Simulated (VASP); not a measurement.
# NbCr2 (Fd-3m) in VASP: notebook

NbCr2 is run at these levels: r2SCAN; tasks: single point.

Everything below comes from runs of VASP 6.6.1. Logs are shortened: lines on timing, memory, paths and dates and some standing lists are left out, and cuts for length are marked.

## (1) The cell of the first run

Symmetry: Fd-3m, No. 227, cubic system. Conventional cell: a = 6.625 Å, b = 6.625 Å, c = 6.625 Å, α = 90.00°, β = 90.00°, γ = 90.00°. Within 3.6 Å of Nb (site symmetry -43m) lie 12 Cr at 2.75 Å and 4 Nb at 2.87 Å. Cr (site symmetry -3m) has 6 Cr at 2.34 Å and 6 Nb at 2.75 Å within 3.1 Å.

## (2) Single point, r2SCAN (12.12 Å³/atom)

Input file POSCAR:

```
NbCr2
1.0
    0.0000000000      3.3126973918      3.3126973918
    3.3126973918      0.0000000000      3.3126973918
    3.3126973918      3.3126973918      0.0000000000
Nb Cr
2 4
Direct
    0.5000000000      0.5000000000      0.5000000000
    0.7500000000      0.7500000000      0.7500000000
    0.1250000000      0.1250000000      0.1250000000
    0.6250000000      0.1250000000      0.1250000000
    0.1250000000      0.1250000000      0.6250000000
    0.1250000000      0.6250000000      0.1250000000
```

Input file INCAR.step1:

```
  PREC = Accurate
  ENCUT = 520
  ISMEAR = 0
  SIGMA = 0.1
  LREAL = False
  LASPH = True
  NELM = 100
  NBANDS = 46
  GGA = PE
  ALGO = Normal
  EDIFF = 1E-4
  LWAVE = True
  LCHARG = False
```

Input file INCAR.step2:

```
  PREC = Accurate
  ENCUT = 520
  EDIFF = 1E-6
  ISMEAR = 0
  SIGMA = 0.1
  LREAL = False
  LASPH = True
  NELM = 100
  ALGO = Normal
  ISIF = 2
  LWAVE = False
  LCHARG = False
  METAGGA = R2SCAN
  LMIXTAU = True
  NBANDS = 46
  ISTART = 1
```

Input file KPOINTS:

```
regular mesh
0
Gamma
  10 10 10
```

Potentials or basis: VASP PAW PBE potentials, release 64 (Nb_sv, Cr_pv).

Run with:

```sh
$ cat potpaw_PBE.64/Nb_sv/POTCAR potpaw_PBE.64/Cr_pv/POTCAR > POTCAR
$ cp INCAR.step1 INCAR
$ mpirun -np 1 vasp_std > vasp.out
$ cp INCAR.step2 INCAR
$ mpirun -np 1 vasp_std > vasp.out
```

OUTCAR:

```text
PREC = Accurate
   ENCUT = 520
   EDIFF = 1E-6
   ISMEAR = 0
   LREAL = False
   LASPH = True
   NELM = 100
   ISIF = 2
   METAGGA = R2SCAN
   ISTART = 1

 ion  position               nearest neighbor table
   1  0.500  0.500  0.500-   3 2.75   5 2.75   6 2.75   3 2.75   4 2.75   5 2.75   3 2.75   4 2.75
                             6 2.75   4 2.75   5 2.75   6 2.75   2 2.87   2 2.87   2 2.87   2 2.87
   2  0.750  0.750  0.750-   4 2.75   5 2.75   6 2.75   3 2.75   4 2.75   6 2.75   3 2.75   4 2.75
                             5 2.75   3 2.75   5 2.75   6 2.75   1 2.87   1 2.87   1 2.87   1 2.87
   3  0.125  0.125  0.125-   4 2.34   5 2.34   6 2.34   5 2.34   6 2.34   4 2.34   1 2.75   2 2.75
                             1 2.75   2 2.75   1 2.75   2 2.75
   4  0.625  0.125  0.125-   3 2.34   5 2.34   6 2.34   3 2.34   5 2.34   6 2.34   2 2.75   1 2.75
                             1 2.75   2 2.75   2 2.75   1 2.75
   5  0.125  0.125  0.625-   3 2.34   3 2.34   4 2.34   6 2.34   6 2.34   4 2.34   1 2.75   2 2.75
                             1 2.75   2 2.75   1 2.75   2 2.75
   6  0.125  0.625  0.125-   3 2.34   5 2.34   3 2.34   4 2.34   5 2.34   4 2.34   2 2.75   1 2.75
                             2 2.75   2 2.75   1 2.75   1 2.75

  LATTYP: Found a face centered cubic cell.
 ALAT       =     6.6253947836

  Lattice vectors:

 A1 = (   0.0000000000,   3.3126973918,   3.3126973918)
 A2 = (   3.3126973918,   0.0000000000,   3.3126973918)
 A3 = (   3.3126973918,   3.3126973918,   0.0000000000)

Analysis of symmetry for initial positions (statically):
=====================================================================
 Subroutine PRICEL returns:
 Original cell was already a primitive cell.

 Routine SETGRP: Setting up the symmetry group for a
 face centered cubic supercell.

 Subroutine GETGRP returns: Found 48 space group operations
 (whereof 24 operations were pure point group operations)
 out of a pool of 48 trial point group operations.

The static configuration has the point symmetry T_d .
 The point group associated with its full space group is O_h .

Analysis of symmetry for dynamics (positions and initial velocities):
=====================================================================
 Subroutine PRICEL returns:
 Original cell was already a primitive cell.

 Routine SETGRP: Setting up the symmetry group for a
 face centered cubic supercell.

 Subroutine GETGRP returns: Found 48 space group operations
 (whereof 24 operations were pure point group operations)
 out of a pool of 48 trial point group operations.

The dynamic configuration has the point symmetry T_d .
 The point group associated with its full space group is O_h .

 Subroutine INISYM returns: Found 48 space group operations
 (whereof 24 operations are pure point group operations),
 and found     1 'primitive' translations

----------------------------------------------------------------------------------------

                                     Primitive cell

  volume of cell :      72.7068

  direct lattice vectors                    reciprocal lattice vectors
     0.000000000  3.312697392  3.312697392    -0.150934402  0.150934402  0.150934402
     3.312697392  0.000000000  3.312697392     0.150934402 -0.150934402  0.150934402
     3.312697392  3.312697392  0.000000000     0.150934402  0.150934402 -0.150934402

  length of vectors
     4.684861580  4.684861580  4.684861580     0.261426053  0.261426053  0.261426053

  position of ions in fractional coordinates (direct lattice)
     0.500000000  0.500000000  0.500000000
     0.750000000  0.750000000  0.750000000
     0.125000000  0.125000000  0.125000000
     0.625000000  0.125000000  0.125000000
     0.125000000  0.125000000  0.625000000
     0.125000000  0.625000000  0.125000000

  ion indices of the primitive-cell ions
   primitive index   ion index
                 1           1
                 2           2
                 3           3
                 4           4
                 5           5
                 6           6

----------------------------------------------------------------------------------------

 KPOINTS: regular mesh

Automatic generation of k-mesh.
 Grid dimensions read from file:
 generate k-points for:   10   10   10

 Generating k-lattice:

  Cartesian coordinates                     Fractional coordinates (reciprocal lattice)
    -0.015093440  0.015093440  0.015093440     0.100000000  0.000000000  0.000000000
     0.015093440 -0.015093440  0.015093440     0.000000000  0.100000000  0.000000000
     0.015093440  0.015093440 -0.015093440     0.000000000  0.000000000  0.100000000

  Length of vectors
     0.026142605  0.026142605  0.026142605

  Shift w.r.t. Gamma in fractional coordinates (k-lattice)
     0.000000000  0.000000000  0.000000000

 Subroutine IBZKPT returns following result:
 ===========================================

 Found     47 irreducible k-points:

 Following reciprocal coordinates:
            Coordinates               Weight
  0.000000  0.000000  0.000000      1.000000
  0.100000  0.000000  0.000000      8.000000
  0.200000  0.000000  0.000000      8.000000
  0.300000  0.000000  0.000000      8.000000
  0.400000  0.000000  0.000000      8.000000
  0.500000  0.000000  0.000000      4.000000
[... 16 lines left out ...]
  0.300000  0.300000  0.000000      6.000000
  0.400000  0.300000  0.000000     24.000000
 [... further k-points ...]
   k-points           NKPTS =     47   k-points in BZ     NKDIM =     47   number of bands    NBANDS=     46
   number of dos      NEDOS =    301   number of ions     NIONS =      6
   total plane-waves  NPLWV =  46656
   dimension x,y,z NGX =    36 NGY =   36 NGZ =   36
   dimension x,y,z NGXF=    72 NGYF=   72 NGZF=   72
   ions per type =               2   4
   NGX,Y,Z   is equivalent  to a cutoff of  12.77, 12.77, 12.77 a.u.
   NGXF,Y,Z  is equivalent  to a cutoff of  25.55, 25.55, 25.55 a.u.
 SYSTEM =  unknown system
   PREC   = accura    normal or accurate (medium, high low for compatibility)
   ISTART =      1    job   : 0-new  1-cont  2-samecut
   ICHARG =      0    charge: 1-file 2-atom 10-const
   ISPIN  =      1    spin polarized calculation?
   LNONCOLLINEAR =      F non collinear calculations
   LSORBIT =      F    spin-orbit coupling
   LASPH  =      T    aspherical Exc in radial PAW
   ENCUT  =  520.0 eV  38.22 Ry    6.18 a.u.   8.71  8.71  8.71*2*pi/ulx,y,z
   NELM   =    100;   NELMIN=  2; NELMDL=  0     # of ELM steps
   EDIFF  = 0.1E-05   stopping-criterion for ELM
   LREAL  =      F    real-space projection
[... 7 lines left out ...]
   TEBEG  =    0.0;   TEEND  =   0.0 temperature during run
   PSTRESS=    0.0 pullay stress
   NELECT =      74.0000    total number of electrons
   NUPDOWN=      -1.0000    fix difference up-down
   EMIN   =  10.00;   EMAX   =-10.00  energy-range for DOS
   EFERMI =   0.00;   METHOD = LEGACY
   ISMEAR =     0;   SIGMA  =   0.10  broadening in eV -4-tet -1-fermi 0-gaus
   EFERMI_NEDOS =   21; number of points for ismear=-14 and -15
   IALGO  =     38    algorithm
   IMIX   =      4    mixing-type and parameters
     AMIX     =   0.40;   BMIX     =  1.00
     AMIX_MAG =   1.60;   BMIX_MAG =  1.00
  volume/ion in A,a.u.               =      12.12        81.77
  Fermi-wavevector in a.u.,A,eV,Ry     =   1.646747  3.111901 36.895964  2.711777
  Thomas-Fermi vector in A             =   2.736323
   LORBIT       =      0    0 simple, 1 ext, 2 COOP (PROOUT), +10 PAW based schemes
   METAGGA = R2SCAN    functional components
   LHFCALC =     F    Hartree Fock is set to
   AEXX    =    0.0000 exact exchange contribution
   IVDW    =     0    specifies the selected vdW correction
   LEPSILON=     F    determine dielectric tensor
   LRPA    =     F    only Hartree local field effects (RPA)
 non-spin polarized calculation
 Gauss-broadening in eV      SIGMA  =   0.10
  energy-cutoff  :      520.00
  volume of cell :       72.71
 maximum number of plane-waves:      1980
   NGX = 17   NGY = 17   NGZ = 17

 number of electron      73.9999966 magnetization

 Free energy of the ion-electron system (eV)
  ---------------------------------------------------
  ext. energy  EPLUGINS =         0.00000000
  ---------------------------------------------------
  free energy    TOTEN  =      -107.96573241 eV

  energy without entropy =     -107.93457257  energy(sigma->0) =     -107.95015249

 E-fermi :  13.0006     XC(G=0): -15.1904

 val. band max:       12.9956532152   @ k =  -0.4000   0.3000   0.0000
 cond. band min:      13.0274918523   @ k =  -0.3000   0.3000   0.0000
 fundamental gap:      0.0318386371
 Fermi energy:        13.0005695305

 k-point     1 :       0.0000    0.0000    0.0000
  band No.  band energies     occupation
      1     -43.3905      2.00000
      2     -43.1666      2.00000
      3     -32.7188      2.00000
      4     -31.9819      2.00000
      5     -31.9818      2.00000
      6     -31.9818      2.00000
[... 38 lines left out ...]
     45      15.6010      0.00000
     46      15.6010      0.00000

 k-point     2 :       0.1000    0.0000    0.0000
  band No.  band energies     occupation
      1     -43.3868      2.00000
      2     -43.1707      2.00000
      3     -32.6941      2.00000
      4     -31.9744      2.00000
      5     -31.9701      2.00000
      6     -31.9701      2.00000
[... 38 lines left out ...]
     45      15.5825      0.00000
     46      15.5825      0.00000

 k-point     3 :       0.2000    0.0000    0.0000
  band No.  band energies     occupation
      1     -43.3763      2.00000
      2     -43.1824      2.00000
      3     -32.6264      2.00000
      4     -31.9494      2.00000
      5     -31.9400      2.00000
      6     -31.9399      2.00000
[... 38 lines left out ...]
     45      15.4550      0.00000
     46      15.4550      0.00000

 k-point     4 :       0.3000    0.0000    0.0000
  band No.  band energies     occupation
      1     -43.3609      2.00000
      2     -43.1991      2.00000
      3     -32.5368      2.00000
      4     -31.9062      2.00000
      5     -31.9062      2.00000
      6     -31.8968      2.00000
[... 920 lines left out ...]
     45      15.4443      0.00000
     46      15.5172      0.00000

 k-point    23 :       0.3000    0.3000    0.0000
  band No.  band energies     occupation
      1     -43.3472      2.00000
      2     -43.2139      2.00000
      3     -32.4432      2.00000
      4     -31.9932      2.00000
      5     -31.8091      2.00000
      6     -31.8091      2.00000
[... 38 lines left out ...]
     45      14.9759      0.00000
     46      14.9759      0.00000

 k-point    24 :       0.4000    0.3000    0.0000
  band No.  band energies     occupation
      1     -43.3315      2.00000
      2     -43.2305      2.00000
      3     -32.3540      2.00000
      4     -31.9985      2.00000
      5     -31.7727      2.00000
      6     -31.7627      2.00000
[... 38 lines left out ...]
     45      14.9503      0.00000
     46      14.9975      0.00000

 [... further k-points ...]
[... 5 lines left out ...]
  --------------------------------------------------------------------------------------
  -------------------------------------------------------------------------------------
  Total       18.3335948     18.3335948     18.3335948     -0.0000000     -0.0000000      0.0000000
  in kB      404.0014451    404.0014451    404.0014451     -0.0000000     -0.0000000      0.0000000
  external PRESSURE =     404.0014451 kB  Pullay stress =       0.0000000 kB

 VOLUME and BASIS-vectors are now :
 -----------------------------------------------------------------------------
  energy-cutoff  :      520.00
  volume of cell :       72.71
      direct lattice vectors                 reciprocal lattice vectors
     0.000000000  3.312697392  3.312697392    -0.150934402  0.150934402  0.150934402
     3.312697392  0.000000000  3.312697392     0.150934402 -0.150934402  0.150934402
     3.312697392  3.312697392  0.000000000     0.150934402  0.150934402 -0.150934402

 POSITION                                       TOTAL-FORCE (eV/Angst)
 -----------------------------------------------------------------------------------
      3.31270      3.31270      3.31270        -0.000000     -0.000000     -0.000000
      4.96905      4.96905      4.96905        -0.000000      0.000000      0.000000
      0.82817      0.82817      0.82817         0.000000      0.000000     -0.000000
      0.82817      2.48452      2.48452         0.000000      0.000000      0.000000
      2.48452      2.48452      0.82817         0.000000      0.000000     -0.000000
      2.48452      0.82817      2.48452         0.000000      0.000000      0.000000
 -----------------------------------------------------------------------------------
    total drift:                                0.000000      0.000000      0.000000

  FREE ENERGIE OF THE ION-ELECTRON SYSTEM (eV)
  ---------------------------------------------------
  free  energy   TOTEN  =      -107.9657324094 eV

  energy  without entropy=     -107.9345725694  energy(sigma->0) =     -107.95015249
```

Wall time 7.1 min (1 thread of AMD EPYC 9R45 (Zen 5), shared host); peak memory 0.27 GiB.

What came out:

```
Free energy            : -107.9657 eV
Pressure               : 40.4 GPa
Band gap on the k mesh : zero (bands 37 and 38 overlap by 1.50 eV)
```

Levels at points of the mesh, in eV from the Fermi level:
```csv
k point,band 35,band 36,band 37,band 38,band 39,band 40
"(0.00, 0.00, 0.00)",-0.77,0.20,0.20,0.20,0.81,0.81
"(0.50, 0.00, 0.00)",-1.03,-1.03,0.66,0.66,0.81,0.81
"(0.50, 0.50, 0.00)",-1.35,-1.35,-0.82,-0.82,0.87,0.87
```

Caveat: the cell stands under pressure; the PAW data sets were made with another functional, which shifts forces and pressure a little; the run has no spin polarisation. Spin polarisation is off, so any magnetic state and its effect on volume and gap are missing.

## (3) Single point, r2SCAN (12.53 Å³/atom)

This run uses another cell than the first one, of 12.53 Å³/atom.

Edit POSCAR of step 2 so:

```diff
@@ -2,5 +2,5 @@
 1.0
-    0.0000000000      3.3126973918      3.3126973918
-    3.3126973918      0.0000000000      3.3126973918
-    3.3126973918      3.3126973918      0.0000000000
+    0.0000000000      3.3499218265      3.3499218265
+    3.3499218265      0.0000000000      3.3499218265
+    3.3499218265      3.3499218265      0.0000000000
 Nb Cr
```

Input file INCAR.step1:

```
SYSTEM = NbCr2
ALGO = Normal
EDIFF = 1E-4
ENCUT = 520
GGA = PE
ISMEAR = 0
LASPH = .TRUE.
LCHARG = .FALSE.
LREAL = .FALSE.
LWAVE = .TRUE.
NBANDS = 46
NELM = 60
PREC = Accurate
SIGMA = 0.1
```

Input file INCAR.step2:

```
SYSTEM = NbCr2
ALGO = Normal
EDIFF = 1E-6
ENCUT = 520
ISIF = 2
ISMEAR = 0
ISTART = 1
LASPH = .TRUE.
LCHARG = .FALSE.
LMIXTAU = .TRUE.
LREAL = .FALSE.
LWAVE = .FALSE.
METAGGA = R2SCAN
NBANDS = 46
NELM = 60
PREC = Accurate
SIGMA = 0.1
```

Input file KPOINTS:

```
k-points
0
G
  10 10 10
  0 0 0
```

Potentials or basis: VASP PAW PBE potentials, release 64 (Nb_sv, Cr_pv).

Run with:

```sh
$ cat potpaw_PBE.64/Nb_sv/POTCAR potpaw_PBE.64/Cr_pv/POTCAR > POTCAR
$ cp INCAR.step1 INCAR
$ mpirun -np 1 vasp_std > vasp.out
$ cp INCAR.step2 INCAR
$ mpirun -np 1 vasp_std > vasp.out
```

Wall time 6.9 min (1 thread of AMD EPYC 9R45 (Zen 5), shared host); peak memory 0.27 GiB.

The run converged. Its results:

* Free energy: -108.4930 eV
* Pressure: 28.0 GPa
* Band gap on the k mesh: zero (bands 37 and 38 overlap by 1.46 eV)

Levels at points of the mesh, in eV from the Fermi level:
```tsv
k point	band 34	band 35	band 36	band 37	band 38	band 39	band 40	band 41
(0.00, 0.00, 0.00)	-0.79	-0.79	0.20	0.20	0.20	0.79	0.79	1.21
(0.50, 0.00, 0.00)	-1.17	-1.02	-1.02	0.64	0.64	0.78	0.78	0.94
(0.50, 0.50, 0.00)	-1.54	-1.40	-1.40	-0.79	-0.79	0.84	0.84	1.18
```

Caveat: the cell stands under pressure; the PAW data sets were made with another functional, which shifts forces and pressure a little; the run has no spin polarisation. Spin polarisation is off, so any magnetic state and its effect on volume and gap are missing.

## (4) Single point, r2SCAN (12.94 Å³/atom)

This run uses another cell than the first one, of 12.94 Å³/atom.

Edit POSCAR of step 3 so:

```diff
@@ -2,5 +2,5 @@
 1.0
-    0.0000000000      3.3499218265      3.3499218265
-    3.3499218265      0.0000000000      3.3499218265
-    3.3499218265      3.3499218265      0.0000000000
+    0.0000000000      3.3863368731      3.3863368731
+    3.3863368731      0.0000000000      3.3863368731
+    3.3863368731      3.3863368731      0.0000000000
 Nb Cr
```

Input file INCAR.step1:

```
PREC = Accurate ; ENCUT = 520
ISMEAR = 0 ; SIGMA = 0.1
LREAL = False ; LASPH = True
NELM = 60 ; NBANDS = 46
GGA = PE ; ALGO = Normal
EDIFF = 1E-4 ; LWAVE = True
LCHARG = False
```

Input file INCAR.step2:

```
PREC = Accurate ; ENCUT = 520
EDIFF = 1E-6 ; ISMEAR = 0
SIGMA = 0.1 ; LREAL = False
LASPH = True ; NELM = 60
ALGO = Normal ; ISIF = 2
LWAVE = False ; LCHARG = False
METAGGA = R2SCAN ; LMIXTAU = True
NBANDS = 46 ; ISTART = 1
```

Input file KPOINTS:

```
Automatic mesh
0
Gamma
  10 10 10
```

Run with:

```sh
$ cat potpaw_PBE.64/Nb_sv/POTCAR potpaw_PBE.64/Cr_pv/POTCAR > POTCAR
$ cp INCAR.step1 INCAR
$ mpirun -np 1 vasp_std > vasp.out
$ cp INCAR.step2 INCAR
$ mpirun -np 1 vasp_std > vasp.out
```

Wall time 6.7 min (1 thread of AMD EPYC 9R45 (Zen 5), shared host); peak memory 0.27 GiB.

It converged, with:

```yaml
Free_energy: -108.8414 eV
Pressure: 17.3 GPa
Band_gap_on_the_k_mesh: zero (bands 37 and 38 overlap by 1.41 eV)
```

Levels at points of the mesh, in eV from the Fermi level:
| k point | band 34 | band 35 | band 36 | band 37 | band 38 | band 39 | band 40 | band 41 |
| --- | --- | --- | --- | --- | --- | --- | --- | --- |
| (0.00, 0.00, 0.00) | -0.80 | -0.80 | 0.21 | 0.21 | 0.21 | 0.76 | 0.76 | 1.17 |
| (0.50, 0.00, 0.00) | -1.17 | -1.01 | -1.01 | 0.63 | 0.63 | 0.75 | 0.75 | 0.91 |
| (0.50, 0.50, 0.00) | -1.50 | -1.43 | -1.43 | -0.75 | -0.75 | 0.82 | 0.82 | 1.14 |

Caveat: the cell stands under pressure; the PAW data sets were made with another functional, which shifts forces and pressure a little; the run has no spin polarisation. Spin polarisation is off, so any magnetic state and its effect on volume and gap are missing.

## (5) Summary

| cell | gap on the mesh (eV) | pressure (GPa) |
| --- | --- | --- |
| a = 4.685 Å, angles 60.0°, 6 atoms | none | 40.4 |
| a = 4.738 Å, angles 60.0°, 6 atoms | none | 28.0 |
| a = 4.789 Å, angles 60.0°, 6 atoms | none | 17.3 |

Alike in all rows: task single point; level r2SCAN; potentials or basis VASP PAW PBE potentials, release 64 (Nb_sv, Cr_pv); no spin polarisation; k mesh 10 × 10 × 10; cutoff (eV) 520; smearing gaussian 0.1 eV.

Caveats: the cell stands under pressure; the PAW data sets were made with another functional, which shifts forces and pressure a little; the run has no spin polarisation.

Total energies depend on the potentials used, so only differences within one code and one set of settings carry meaning.

The gap in the log of VASP goes by the Fermi energy; the results here count the filled bands.